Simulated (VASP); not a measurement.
Wanted: the native input for a VASP 6.6.1 run.

- Task: single point
- Functional: PBE
- Potentials or basis: VASP PAW PBE potentials, release 64 (Ta_pv, Al)
- Cutoff: 520 eV
- k mesh: 4 × 4 × 4
- Occupations: methfessel-paxton, width 0.15 eV
- Spin: no spin polarisation
- Dipole correction: no
- Further INCAR settings: ALGO = Normal; EDIFF = 1e-07; NBANDS = 18

The structure of TaAl3 lies in POSCAR:

```
TaAl3
1.0
    0.0000000000      3.8571800000      0.0000000000
    3.8571800000      0.0000000000      0.0000000000
    1.9285900000      1.9285900000     -4.2878640000
Ta Al
1 3
Direct
    0.5007959591      0.5031046406      0.0003768776
    0.0153157390     -0.0267631891     -0.0115278843
    0.7495287885      0.2726464547      0.4849307254
    0.2298170392      0.7332952279      0.5240695600
```

One way to write it, as run:

INCAR

```
PREC = Accurate
ENCUT = 520
EDIFF = 1E-7
ISMEAR = 1
SIGMA = 0.15
LREAL = F
LASPH = T
NELM = 100
ALGO = Normal
ISIF = 2
LWAVE = F
LCHARG = T
GGA = PE
LELF = T
LVHAR = T
NBANDS = 18
```

KPOINTS

```
regular mesh
0
Gamma
  4 4 4
```

Potentials or basis: VASP PAW PBE potentials, release 64 (Ta_pv, Al).

The run is started by

```bash
$ cat potpaw_PBE.64/Ta_pv/POTCAR potpaw_PBE.64/Al/POTCAR > POTCAR
$ mpirun -np 1 vasp_std > vasp.out
```

It gave:

* Pressure: 1.4 GPa
* Largest force: 1.514 eV/Å
* Band gap on the k mesh: none (metal or under the smearing width)

Caveat: the k mesh is coarse (spacing up to 0.45 Å⁻¹), so the values aren't converged; forces of over 1 eV/Å show positions far from the minimum, so gaps and moduli don't describe the material at rest.

It took 34 s on 1 thread of Intel(R) Xeon(R) Platinum 8488C (Sapphire Rapids) (shared host), peak memory 0.19 GiB.
